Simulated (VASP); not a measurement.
# LaZn (Pm-3m) in VASP: single point with PBEsol

Aim: the single point of LaZn with PBEsol.

Everything below comes from runs of VASP 6.6.1. Logs are shortened: lines on timing, memory, paths and dates and some standing lists are left out, and cuts for length are marked.

### 1 The cell of the first run

The structure is cubic, space group Pm-3m (No. 221). Conventional cell: a = 3.750 Å, b = 3.750 Å, c = 3.750 Å, α = 90.00°, β = 90.00°, γ = 90.00°. La (site symmetry m-3m) has 8 Zn at 3.25 Å and 6 La at 3.75 Å within 4.3 Å. Within 4.3 Å of Zn (site symmetry m-3m) lie 8 La at 3.25 Å and 6 Zn at 3.75 Å.

### 2 Single point, PBEsol

File INCAR:

```
PREC = Accurate
ENCUT = 520
EDIFF = 1E-6
ISMEAR = -1
SIGMA = 0.15
LREAL = F
LASPH = T
NELM = 80
ALGO = Normal
ISIF = 2
LWAVE = F
LCHARG = F
GGA = PS
NBANDS = 18
```

File KPOINTS:

```
regular mesh
0
Gamma
  8 8 8
```

File POSCAR:

```
LaZn
1.0
    3.7500000000      0.0000000000      0.0000000000
    0.0000000000      3.7500000000      0.0000000000
    0.0000000000      0.0000000000      3.7500000000
La Zn
1 1
Direct
    0.5000000000      0.5000000000      0.5000000000
    0.0000000000      0.0000000000      0.0000000000
```

Potentials or basis: VASP PAW PBE potentials, release 64 (La, Zn).

Command:

```console
cat potpaw_PBE.64/La/POTCAR potpaw_PBE.64/Zn/POTCAR > POTCAR
mpirun -np 1 vasp_std > vasp.out
```

OUTCAR:

```text
PREC = Accurate
   ENCUT = 520
   EDIFF = 1E-6
   ISMEAR = -1
   LREAL = F
   LASPH = T
   NELM = 80
   ISIF = 2
   GGA = PS

 ion  position               nearest neighbor table
   1  0.500  0.500  0.500-   2 3.25   2 3.25   2 3.25   2 3.25   2 3.25   2 3.25   2 3.25   2 3.25

   2  0.000  0.000  0.000-   1 3.25   1 3.25   1 3.25   1 3.25   1 3.25   1 3.25   1 3.25   1 3.25

  LATTYP: Found a simple cubic cell.
 ALAT       =     3.7500000000

  Lattice vectors:

 A1 = (   3.7500000000,   0.0000000000,   0.0000000000)
 A2 = (   0.0000000000,   3.7500000000,   0.0000000000)
 A3 = (   0.0000000000,   0.0000000000,   3.7500000000)

Analysis of symmetry for initial positions (statically):
=====================================================================
 Subroutine PRICEL returns:
 Original cell was already a primitive cell.

 Routine SETGRP: Setting up the symmetry group for a
 simple cubic supercell.

 Subroutine GETGRP returns: Found 48 space group operations
 (whereof 48 operations were pure point group operations)
 out of a pool of 48 trial point group operations.

The static configuration has the point symmetry O_h .

Analysis of symmetry for dynamics (positions and initial velocities):
=====================================================================
 Subroutine PRICEL returns:
 Original cell was already a primitive cell.

 Routine SETGRP: Setting up the symmetry group for a
 simple cubic supercell.

 Subroutine GETGRP returns: Found 48 space group operations
 (whereof 48 operations were pure point group operations)
 out of a pool of 48 trial point group operations.

The dynamic configuration has the point symmetry O_h .

 Subroutine INISYM returns: Found 48 space group operations
 (whereof 48 operations are pure point group operations),
 and found     1 'primitive' translations

----------------------------------------------------------------------------------------

                                     Primitive cell

  volume of cell :      52.7344

  direct lattice vectors                    reciprocal lattice vectors
     3.750000000  0.000000000  0.000000000     0.266666667  0.000000000  0.000000000
     0.000000000  3.750000000  0.000000000     0.000000000  0.266666667  0.000000000
     0.000000000  0.000000000  3.750000000     0.000000000  0.000000000  0.266666667

  length of vectors
     3.750000000  3.750000000  3.750000000     0.266666667  0.266666667  0.266666667

  position of ions in fractional coordinates (direct lattice)
     0.500000000  0.500000000  0.500000000
     0.000000000  0.000000000  0.000000000

  ion indices of the primitive-cell ions
   primitive index   ion index
                 1           1
                 2           2

----------------------------------------------------------------------------------------

 KPOINTS: regular mesh

Automatic generation of k-mesh.
 Grid dimensions read from file:
 generate k-points for:    8    8    8

 Generating k-lattice:

  Cartesian coordinates                     Fractional coordinates (reciprocal lattice)
     0.033333333  0.000000000  0.000000000     0.125000000  0.000000000  0.000000000
     0.000000000  0.033333333  0.000000000     0.000000000  0.125000000  0.000000000
     0.000000000  0.000000000  0.033333333     0.000000000  0.000000000  0.125000000

  Length of vectors
     0.033333333  0.033333333  0.033333333

  Shift w.r.t. Gamma in fractional coordinates (k-lattice)
     0.000000000  0.000000000  0.000000000

 Subroutine IBZKPT returns following result:
 ===========================================

 Found     35 irreducible k-points:

 Following reciprocal coordinates:
            Coordinates               Weight
  0.000000  0.000000  0.000000      1.000000
  0.125000  0.000000  0.000000      6.000000
  0.250000  0.000000  0.000000      6.000000
  0.375000  0.000000  0.000000      6.000000
  0.500000  0.000000  0.000000      3.000000
  0.125000  0.125000  0.000000     12.000000
[... 16 lines left out ...]
  0.375000  0.375000  0.125000     24.000000
  0.500000  0.375000  0.125000     24.000000
 [... further k-points ...]
   k-points           NKPTS =     35   k-points in BZ     NKDIM =     35   number of bands    NBANDS=     18
   number of dos      NEDOS =    301   number of ions     NIONS =      2
   total plane-waves  NPLWV =  21952
   dimension x,y,z NGX =    28 NGY =   28 NGZ =   28
   dimension x,y,z NGXF=    56 NGYF=   56 NGZF=   56
   ions per type =               1   1
   NGX,Y,Z   is equivalent  to a cutoff of  12.41, 12.41, 12.41 a.u.
   NGXF,Y,Z  is equivalent  to a cutoff of  24.83, 24.83, 24.83 a.u.
 SYSTEM =  unknown system
   PREC   = accura    normal or accurate (medium, high low for compatibility)
   ISTART =      0    job   : 0-new  1-cont  2-samecut
   ICHARG =      2    charge: 1-file 2-atom 10-const
   ISPIN  =      1    spin polarized calculation?
   LNONCOLLINEAR =      F non collinear calculations
   LSORBIT =      F    spin-orbit coupling
   LASPH  =      T    aspherical Exc in radial PAW
   ENCUT  =  520.0 eV  38.22 Ry    6.18 a.u.   6.97  6.97  6.97*2*pi/ulx,y,z
   NELM   =     80;   NELMIN=  2; NELMDL= -5     # of ELM steps
   EDIFF  = 0.1E-05   stopping-criterion for ELM
   LREAL  =      F    real-space projection
   EDIFFG = 0.1E-04   stopping-criterion for IOM
   NSW    =      0    number of steps for IOM
   IBRION =     -1    ionic relax: 0-MD 1-quasi-New 2-CG
   NFREE  =      0    steps in history (QN), initial steepest desc. (CG)
   ISIF   =      2    stress and relaxation
   ISYM   =      2    0-nonsym 1-usesym 2-fastsym
   POTIM  = 0.5000    time-step for ionic-motion
   TEBEG  =    0.0;   TEEND  =   0.0 temperature during run
   PSTRESS=    0.0 pullay stress
   NELECT =      23.0000    total number of electrons
   NUPDOWN=      -1.0000    fix difference up-down
   EMIN   =  10.00;   EMAX   =-10.00  energy-range for DOS
   EFERMI =   0.00;   METHOD = LEGACY
   ISMEAR =    -1;   SIGMA  =   0.15  broadening in eV -4-tet -1-fermi 0-gaus
   EFERMI_NEDOS =   21; number of points for ismear=-14 and -15
   IALGO  =     38    algorithm
   IMIX   =      4    mixing-type and parameters
     AMIX     =   0.40;   BMIX     =  1.00
     AMIX_MAG =   1.60;   BMIX_MAG =  1.00
  volume/ion in A,a.u.               =      26.37       177.93
  Fermi-wavevector in a.u.,A,eV,Ry     =   1.241517  2.346128 20.971553  1.541366
  Thomas-Fermi vector in A             =   2.375912
   LORBIT       =      0    0 simple, 1 ext, 2 COOP (PROOUT), +10 PAW based schemes
   GGA     = PS    functional components
   LHFCALC =     F    Hartree Fock is set to
   AEXX    =    0.0000 exact exchange contribution
   IVDW    =     0    specifies the selected vdW correction
   LEPSILON=     F    determine dielectric tensor
   LRPA    =     F    only Hartree local field effects (RPA)
 non-spin polarized calculation
  energy-cutoff  :      520.00
  volume of cell :       52.73
 maximum number of plane-waves:      1452
 NGX is ok and might be reduce to    28
   NGX = 13   NGY = 13   NGZ = 13

 number of electron      23.0000032 magnetization

 Free energy of the ion-electron system (eV)
  ---------------------------------------------------
  ext. energy  EPLUGINS =         0.00000000
  ---------------------------------------------------
  free energy    TOTEN  =        -7.54600064 eV

  energy without entropy =       -7.39345746  energy(sigma->0) =       -7.46972905

 E-fermi :   6.0841     XC(G=0): -10.2583

 val. band max:        5.9954456235   @ k =   0.1250   0.1250   0.1250
 cond. band min:       6.0886949283   @ k =   0.2500   0.1250   0.0000
 fundamental gap:      0.0932493049
 Fermi energy:         6.0840600511

 k-point     1 :       0.0000    0.0000    0.0000
  band No.  band energies     occupation
      1     -26.6653      2.00000
      2     -10.0101      2.00000
      3     -10.0101      2.00000
      4     -10.0101      2.00000
      5      -0.9074      2.00000
      6      -0.9074      2.00000
[... 10 lines left out ...]
     17       8.0844      0.00000
     18       8.0844      0.00000

 k-point     2 :       0.1250    0.0000    0.0000
  band No.  band energies     occupation
      1     -26.6553      2.00000
      2     -10.1454      2.00000
      3      -9.9991      2.00000
      4      -9.9991      2.00000
      5      -0.9004      2.00000
      6      -0.8797      2.00000
[... 10 lines left out ...]
     17       8.0932      0.00000
     18       8.0933      0.00000

 k-point     3 :       0.2500    0.0000    0.0000
  band No.  band energies     occupation
      1     -26.6311      2.00000
      2     -10.4533      2.00000
      3      -9.9723      2.00000
      4      -9.9723      2.00000
      5      -0.8836      2.00000
      6      -0.8154      2.00000
[... 10 lines left out ...]
     17       8.1188      0.00000
     18       8.1189      0.00000

 k-point     4 :       0.3750    0.0000    0.0000
  band No.  band energies     occupation
      1     -26.6066      2.00000
      2     -10.7390      2.00000
      3      -9.9453      2.00000
      4      -9.9453      2.00000
      5      -0.8668      2.00000
      6      -0.7662      2.00000
[... 375 lines left out ...]
      4     -10.0098      2.00000
      5      -0.8454      2.00000
      6      -0.8203      2.00000
[... 10 lines left out ...]
     17       8.2674      0.00000
     18       8.2947      0.00000

 k-point    23 :       0.3750    0.3750    0.1250
  band No.  band energies     occupation
      1     -26.5410      2.00000
      2     -10.6061      2.00000
      3     -10.5845      2.00000
      4      -9.9916      2.00000
      5      -0.8551      2.00000
      6      -0.8224      2.00000
[... 10 lines left out ...]
     17       8.2967      0.00000
     18       8.3557      0.00000

 k-point    24 :       0.5000    0.3750    0.1250
  band No.  band energies     occupation
      1     -26.5313      2.00000
      2     -10.6994      2.00000
      3     -10.5737      2.00000
      4      -9.9784      2.00000
      5      -0.8641      2.00000
      6      -0.8288      2.00000
[... 10 lines left out ...]
     17       8.3333      0.00000
     18       8.3764      0.00000

 [... further k-points ...]

------------------------ aborting loop because EDIFF is reached ----------------------------------------

  FORCE on cell =-STRESS in cart. coord.  units (eV):
  Direction    XX          YY          ZZ          XY          YZ          ZX
  --------------------------------------------------------------------------------------
  -------------------------------------------------------------------------------------
  Total       -0.6740054     -0.6740054     -0.6740054      0.0000000     -0.0000000      0.0000000
  in kB      -20.4776533    -20.4776533    -20.4776533      0.0000000     -0.0000000      0.0000000
  external PRESSURE =     -20.4776533 kB  Pullay stress =       0.0000000 kB

 VOLUME and BASIS-vectors are now :
 -----------------------------------------------------------------------------
  energy-cutoff  :      520.00
  volume of cell :       52.73
      direct lattice vectors                 reciprocal lattice vectors
     3.750000000  0.000000000  0.000000000     0.266666667  0.000000000  0.000000000
     0.000000000  3.750000000  0.000000000     0.000000000  0.266666667  0.000000000
     0.000000000  0.000000000  3.750000000     0.000000000  0.000000000  0.266666667

 POSITION                                       TOTAL-FORCE (eV/Angst)
 -----------------------------------------------------------------------------------
      1.87500      1.87500      1.87500         0.000000      0.000000      0.000000
      0.00000      0.00000      0.00000         0.000000      0.000000      0.000000
 -----------------------------------------------------------------------------------
    total drift:                               -0.000000      0.000000      0.000000

  FREE ENERGIE OF THE ION-ELECTRON SYSTEM (eV)
  ---------------------------------------------------
  free  energy   TOTEN  =        -7.5460006366 eV

  energy  without entropy=       -7.3934574604  energy(sigma->0) =       -7.46972905
```

Wall time 49 s (1 thread of AMD EPYC 7R13, shared host); peak memory 0.16 GiB.

Results:

* Free energy: -7.5460 eV
* Pressure: -2.0 GPa
* Band gap on the k mesh: zero (an odd number of electrons rules out a gap without spin polarisation)

Levels at points of the mesh, in eV from the Fermi level:
```tsv
k point	band 8	band 9	band 10	band 11	band 12	band 13	band 14	band 15	band 16	band 17
(0.00, 0.00, 0.00)	-6.85	-6.85	-6.03	-0.39	-0.39	1.84	1.84	1.84	2.00	2.00
(0.50, 0.00, 0.00)	-6.84	-6.81	-3.28	-2.54	0.11	1.18	1.18	1.70	1.91	2.07
(0.50, 0.50, 0.00)	-6.92	-6.74	-4.19	0.34	0.53	0.53	1.82	1.97	1.97	2.35
(0.50, 0.50, 0.50)	-6.74	-6.74	-2.07	-2.07	-2.07	-1.57	2.02	2.02	2.02	2.29
```

Caveat: the PAW data sets were made with another functional, which shifts forces and pressure a little; spin-orbit coupling is left out, which moves the levels of the heavy elements.
